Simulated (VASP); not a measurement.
# TmB4 (I4/m) in VASP: single point with PBE

Aim: the single point of TmB4 with PBE.

Program: VASP 6.6.1. These are calculated values, not measurements. Logs are shortened: lines on timing, memory, paths and dates and some standing lists are left out, and cuts for length are marked.

### 1 The cell of the first run

The typed cell holds 5 atoms: a = 4.373 Å, b = 4.373 Å, c = 4.373 Å, α = 97.00°, β = 97.00°, γ = 139.12°.

The cell was built from a structure type or drawn by symmetry, and may not be a known phase.

### 2 Single point, PBE

File INCAR:

```
PREC = Accurate
ENCUT = 500
EDIFF = 1E-6
ISMEAR = 0
SIGMA = 0.2
LREAL = F
LASPH = T
NELM = 200
ALGO = Normal
ISIF = 2
LWAVE = F
LCHARG = T
GGA = PE
LELF = T
LVHAR = T
NBANDS = 18
GGA_COMPAT = F
LMAXMIX = 6
```

File KPOINTS:

```
regular mesh
0
Gamma
  5 5 5
```

File POSCAR:

```
TmB4
1.0
   -2.8978132743      2.8978132743      1.5272354879
    2.8978132743     -2.8978132743      1.5272354879
    2.8978132743      2.8978132743     -1.5272354879
Tm B
1 4
Direct
    0.0000000000      0.0000000000      0.0000000000
    0.5001828392      0.1424984690      0.6426813082
    0.4998171608      0.8575015310      0.3573186918
    0.8575015310      0.5001828392      0.3576843702
    0.1424984690      0.4998171608      0.6423156298
```

Potentials or basis: VASP PAW PBE potentials, release 64 (Tm_3, B), 4f in core.

Launch:

```bash
$ cat potpaw_PBE.64/Tm_3/POTCAR potpaw_PBE.64/B/POTCAR > POTCAR
$ mpirun -np 1 vasp_std > vasp.out
```

OUTCAR:

```text
PREC = Accurate
   ENCUT = 500
   EDIFF = 1E-6
   ISMEAR = 0
   LREAL = F
   LASPH = T
   NELM = 200
   ISIF = 2
   GGA = PE

 ion  position               nearest neighbor table
   1  0.000  0.000  0.000-   4 2.57   4 2.57   5 2.57   5 2.57   2 2.57   3 2.57   3 2.57   2 2.57

   2  0.500  0.142  0.643-   3 1.65   4 1.92   4 1.92   5 1.92   5 1.92   1 2.57   1 2.57
   3  0.500  0.858  0.357-   2 1.65   5 1.92   5 1.92   4 1.92   4 1.92   1 2.57   1 2.57
   4  0.858  0.500  0.358-   5 1.65   2 1.92   2 1.92   3 1.92   3 1.92   1 2.57   1 2.57
   5  0.142  0.500  0.642-   4 1.65   3 1.92   3 1.92   2 1.92   2 1.92   1 2.57   1 2.57

  LATTYP: Found a body centered tetragonal cell.
 ALAT       =     5.7956265486
 C/A-ratio  =     0.5270303306

  Lattice vectors:

 A1 = (  -2.8978132743,   2.8978132743,   1.5272354879)
 A2 = (   2.8978132743,  -2.8978132743,   1.5272354879)
 A3 = (   2.8978132743,   2.8978132743,  -1.5272354879)

Analysis of symmetry for initial positions (statically):
=====================================================================
 Subroutine PRICEL returns:
 Original cell was already a primitive cell.

 Routine SETGRP: Setting up the symmetry group for a
 body centered tetragonal supercell.

 Subroutine GETGRP returns: Found  8 space group operations
 (whereof  8 operations were pure point group operations)
 out of a pool of 16 trial point group operations.

The static configuration has the point symmetry C_4h.

Analysis of symmetry for dynamics (positions and initial velocities):
=====================================================================
 Subroutine PRICEL returns:
 Original cell was already a primitive cell.

 Routine SETGRP: Setting up the symmetry group for a
 body centered tetragonal supercell.

 Subroutine GETGRP returns: Found  8 space group operations
 (whereof  8 operations were pure point group operations)
 out of a pool of 16 trial point group operations.

The dynamic configuration has the point symmetry C_4h.

 Subroutine INISYM returns: Found  8 space group operations
 (whereof  8 operations are pure point group operations),
 and found     1 'primitive' translations

----------------------------------------------------------------------------------------

                                     Primitive cell

  volume of cell :      51.2988

  direct lattice vectors                    reciprocal lattice vectors
    -2.897813274  2.897813274  1.527235488     0.000000000  0.172543899  0.327388935
     2.897813274 -2.897813274  1.527235488     0.172543899  0.000000000  0.327388935
     2.897813274  2.897813274 -1.527235488     0.172543899  0.172543899  0.000000000

  length of vectors
     4.373453073  4.373453073  4.373453073     0.370074198  0.370074198  0.244013922

  position of ions in fractional coordinates (direct lattice)
     0.000000000  0.000000000  0.000000000
     0.500182839  0.142498469  0.642681308
     0.499817161  0.857501531  0.357318692
     0.857501531  0.500182839  0.357684370
     0.142498469  0.499817161  0.642315630

  ion indices of the primitive-cell ions
   primitive index   ion index
                 1           1
                 2           2
                 3           3
                 4           4
                 5           5

----------------------------------------------------------------------------------------

 KPOINTS: regular mesh

Automatic generation of k-mesh.
 Grid dimensions read from file:
 generate k-points for:    5    5    5

 Generating k-lattice:

  Cartesian coordinates                     Fractional coordinates (reciprocal lattice)
     0.000000000  0.034508780  0.065477787     0.200000000  0.000000000  0.000000000
     0.034508780  0.000000000  0.065477787     0.000000000  0.200000000  0.000000000
     0.034508780  0.034508780  0.000000000     0.000000000  0.000000000  0.200000000

  Length of vectors
     0.074014840  0.074014840  0.048802784

  Shift w.r.t. Gamma in fractional coordinates (k-lattice)
     0.000000000  0.000000000  0.000000000

 Subroutine IBZKPT returns following result:
 ===========================================

 Found     21 irreducible k-points:

 Following reciprocal coordinates:
            Coordinates               Weight
  0.000000  0.000000  0.000000      1.000000
  0.200000 -0.000000  0.000000      8.000000
  0.400000 -0.000000  0.000000      8.000000
  0.200000  0.200000  0.000000      8.000000
  0.400000  0.200000 -0.000000      8.000000
 -0.200000 -0.400000  0.000000      8.000000
[... 13 lines left out ...]
 -0.400000  0.400000  0.400000      4.000000
 -0.400000 -0.400000  0.400000      2.000000
   k-points           NKPTS =     21   k-points in BZ     NKDIM =     21   number of bands    NBANDS=     18
   number of dos      NEDOS =    301   number of ions     NIONS =      5
   total plane-waves  NPLWV =  32768
   dimension x,y,z NGX =    32 NGY =   32 NGZ =   32
   dimension x,y,z NGXF=    64 NGYF=   64 NGZF=   64
   ions per type =               1   4
   NGX,Y,Z   is equivalent  to a cutoff of  12.16, 12.16, 12.16 a.u.
   NGXF,Y,Z  is equivalent  to a cutoff of  24.33, 24.33, 24.33 a.u.
 SYSTEM =  unknown system
   PREC   = accura    normal or accurate (medium, high low for compatibility)
   ISTART =      0    job   : 0-new  1-cont  2-samecut
   ICHARG =      2    charge: 1-file 2-atom 10-const
   ISPIN  =      1    spin polarized calculation?
   LNONCOLLINEAR =      F non collinear calculations
   LSORBIT =      F    spin-orbit coupling
   LASPH  =      T    aspherical Exc in radial PAW
   ENCUT  =  500.0 eV  36.75 Ry    6.06 a.u.   7.97  7.97  7.97*2*pi/ulx,y,z
   NELM   =    200;   NELMIN=  2; NELMDL= -5     # of ELM steps
   EDIFF  = 0.1E-05   stopping-criterion for ELM
   LREAL  =      F    real-space projection
   EDIFFG = 0.1E-04   stopping-criterion for IOM
   NSW    =      0    number of steps for IOM
   IBRION =     -1    ionic relax: 0-MD 1-quasi-New 2-CG
   NFREE  =      0    steps in history (QN), initial steepest desc. (CG)
   ISIF   =      2    stress and relaxation
   ISYM   =      2    0-nonsym 1-usesym 2-fastsym
   POTIM  = 0.5000    time-step for ionic-motion
   TEBEG  =    0.0;   TEEND  =   0.0 temperature during run
   PSTRESS=    0.0 pullay stress
   NELECT =      21.0000    total number of electrons
   NUPDOWN=      -1.0000    fix difference up-down
   EMIN   =  10.00;   EMAX   =-10.00  energy-range for DOS
   EFERMI =   0.00;   METHOD = LEGACY
   ISMEAR =     0;   SIGMA  =   0.20  broadening in eV -4-tet -1-fermi 0-gaus
   EFERMI_NEDOS =   21; number of points for ismear=-14 and -15
   IALGO  =     38    algorithm
   IMIX   =      4    mixing-type and parameters
     AMIX     =   0.40;   BMIX     =  1.00
     AMIX_MAG =   1.60;   BMIX_MAG =  1.00
  volume/ion in A,a.u.               =      10.26        69.24
  Fermi-wavevector in a.u.,A,eV,Ry     =   1.215567  2.297089 20.104020  1.477604
  Thomas-Fermi vector in A             =   2.350950
   LORBIT       =      0    0 simple, 1 ext, 2 COOP (PROOUT), +10 PAW based schemes
   GGA     = PE    functional components
   LHFCALC =     F    Hartree Fock is set to
   AEXX    =    0.0000 exact exchange contribution
   IVDW    =     0    specifies the selected vdW correction
   LEPSILON=     F    determine dielectric tensor
   LRPA    =     F    only Hartree local field effects (RPA)
 non-spin polarized calculation
 Gauss-broadening in eV      SIGMA  =   0.20
  energy-cutoff  :      500.00
  volume of cell :       51.30
 maximum number of plane-waves:      1332
   NGX = 15   NGY = 15   NGZ = 15

 number of electron      21.0000001 magnetization

 Free energy of the ion-electron system (eV)
  ---------------------------------------------------
  ext. energy  EPLUGINS =         0.00000000
  ---------------------------------------------------
  free energy    TOTEN  =       -29.27954584 eV

  energy without entropy =      -29.25478649  energy(sigma->0) =      -29.26716617

 E-fermi :   5.5667     XC(G=0): -11.5745

 val. band max:        5.5613967008   @ k =  -0.4000  -0.4000   0.4000
 cond. band min:       5.7002329849   @ k =   0.2000  -0.0000   0.0000
 fundamental gap:      0.1388362841
 Fermi energy:         5.5666639545

 k-point     1 :       0.0000    0.0000    0.0000
  band No.  band energies     occupation
      1     -18.9025      2.00000
      2     -18.9025      2.00000
      3     -18.2074      2.00000
      4      -9.6487      2.00000
      5      -0.3541      2.00000
      6       0.0555      2.00000
[... 10 lines left out ...]
     17      13.5394      0.00000
     18      14.6911      0.00000

 k-point     2 :       0.2000   -0.0000    0.0000
  band No.  band energies     occupation
      1     -18.8645      2.00000
      2     -18.8615      2.00000
      3     -18.6019      2.00000
      4      -9.0548      2.00000
      5      -1.7830      2.00000
      6      -0.7273      2.00000
[... 10 lines left out ...]
     17      13.1740      0.00000
     18      13.1802      0.00000

 k-point     3 :       0.4000   -0.0000    0.0000
  band No.  band energies     occupation
      1     -19.1872      2.00000
      2     -18.7970      2.00000
      3     -18.7935      2.00000
      4      -7.4385      2.00000
      5      -4.9615      2.00000
      6      -0.2151      2.00000
[... 10 lines left out ...]
     17      12.3780      0.00000
     18      13.5520      0.00000

 k-point     4 :       0.2000    0.2000    0.0000
  band No.  band energies     occupation
      1     -19.1864      2.00000
      2     -18.7967      2.00000
      3     -18.7850      2.00000
      4      -7.5247      2.00000
      5      -4.9162      2.00000
      6       0.0764      2.00000
[... 312 lines left out ...]
      4      -7.6492      2.00000
      5      -4.8893      2.00000
      6       0.9872      2.00000
[... 10 lines left out ...]
     17      12.2629      0.00000
     18      12.9347      0.00000

 k-point    20 :      -0.4000    0.4000    0.4000
  band No.  band energies     occupation
      1     -18.9762      2.00000
      2     -18.9735      2.00000
      3     -18.2181      2.00000
      4      -9.1313      2.00000
      5      -2.2887      2.00000
      6      -1.9153      2.00000
[... 10 lines left out ...]
     17      10.7628      0.00000
     18      12.9032      0.00000

 k-point    21 :      -0.4000   -0.4000    0.4000
  band No.  band energies     occupation
      1     -18.9191      2.00000
      2     -18.9191      2.00000
      3     -18.6084      2.00000
      4      -8.6602      2.00000
      5      -2.0329      2.00000
      6      -1.6981      2.00000
[... 10 lines left out ...]
     17      12.6876      0.00000
     18      12.6985      0.00000

------------------------ aborting loop because EDIFF is reached ----------------------------------------

  FORCE on cell =-STRESS in cart. coord.  units (eV):
  Direction    XX          YY          ZZ          XY          YZ          ZX
  --------------------------------------------------------------------------------------
  -------------------------------------------------------------------------------------
  Total        0.1950234      0.1950234      0.3333346      0.0000000     -0.0000000      0.0000000
  in kB        6.0910255      6.0910255     10.4108026      0.0000002     -0.0000000      0.0000000
  external PRESSURE =       7.5309512 kB  Pullay stress =       0.0000000 kB

 VOLUME and BASIS-vectors are now :
 -----------------------------------------------------------------------------
  energy-cutoff  :      500.00
  volume of cell :       51.30
      direct lattice vectors                 reciprocal lattice vectors
    -2.897813274  2.897813274  1.527235488     0.000000000  0.172543899  0.327388935
     2.897813274 -2.897813274  1.527235488     0.172543899  0.000000000  0.327388935
     2.897813274  2.897813274 -1.527235488     0.172543899  0.172543899  0.000000000

 POSITION                                       TOTAL-FORCE (eV/Angst)
 -----------------------------------------------------------------------------------
      0.00000      0.00000      0.00000         0.000000     -0.000000      0.000000
      0.82587      2.89887      0.00000        -0.012308     -0.002703      0.000000
      2.07195     -0.00106      1.52724         0.012308      0.002703      0.000000
      0.00106      2.07195      1.52724        -0.002703      0.012308      0.000000
      2.89675      0.82587      0.00000         0.002703     -0.012308      0.000000
 -----------------------------------------------------------------------------------
    total drift:                               -0.000000      0.000000      0.000000

  FREE ENERGIE OF THE ION-ELECTRON SYSTEM (eV)
  ---------------------------------------------------
  free  energy   TOTEN  =       -29.2795458427 eV

  energy  without entropy=      -29.2547864932  energy(sigma->0) =      -29.26716617
```

Wall time 42 s (1 thread of AMD EPYC 7R43 (Zen 3), shared host); peak memory 0.14 GiB.

What came out:

| Quantity | Value |
| --- | --- |
| Free energy | -29.2795 eV |
| Pressure | 0.8 GPa |
| Largest force | 0.013 eV/Å |
| Band gap on the k mesh | zero (an odd number of electrons rules out a gap without spin polarisation) |

Forces on the atoms (eV/Å):
```
Tm   0.000  0.000  0.000
B   -0.012 -0.003  0.000
B    0.012  0.003  0.000
B   -0.003  0.012  0.000
B    0.003 -0.012  0.000
```

Stress tensor (GPa, compression positive):
```
0.61 0.00 0.00
0.00 0.61 0.00
0.00 0.00 1.04
```

Caveat: the k points lie up to 0.47 Å⁻¹ apart, too coarse for converged energies and pressures of a metal; spin-orbit coupling is left out, which moves the levels of the heavy elements; the 4f electrons are frozen in the core, so they carry no moment and show no levels. Spin polarisation is off, so any magnetic state and its effect on volume and gap are missing.
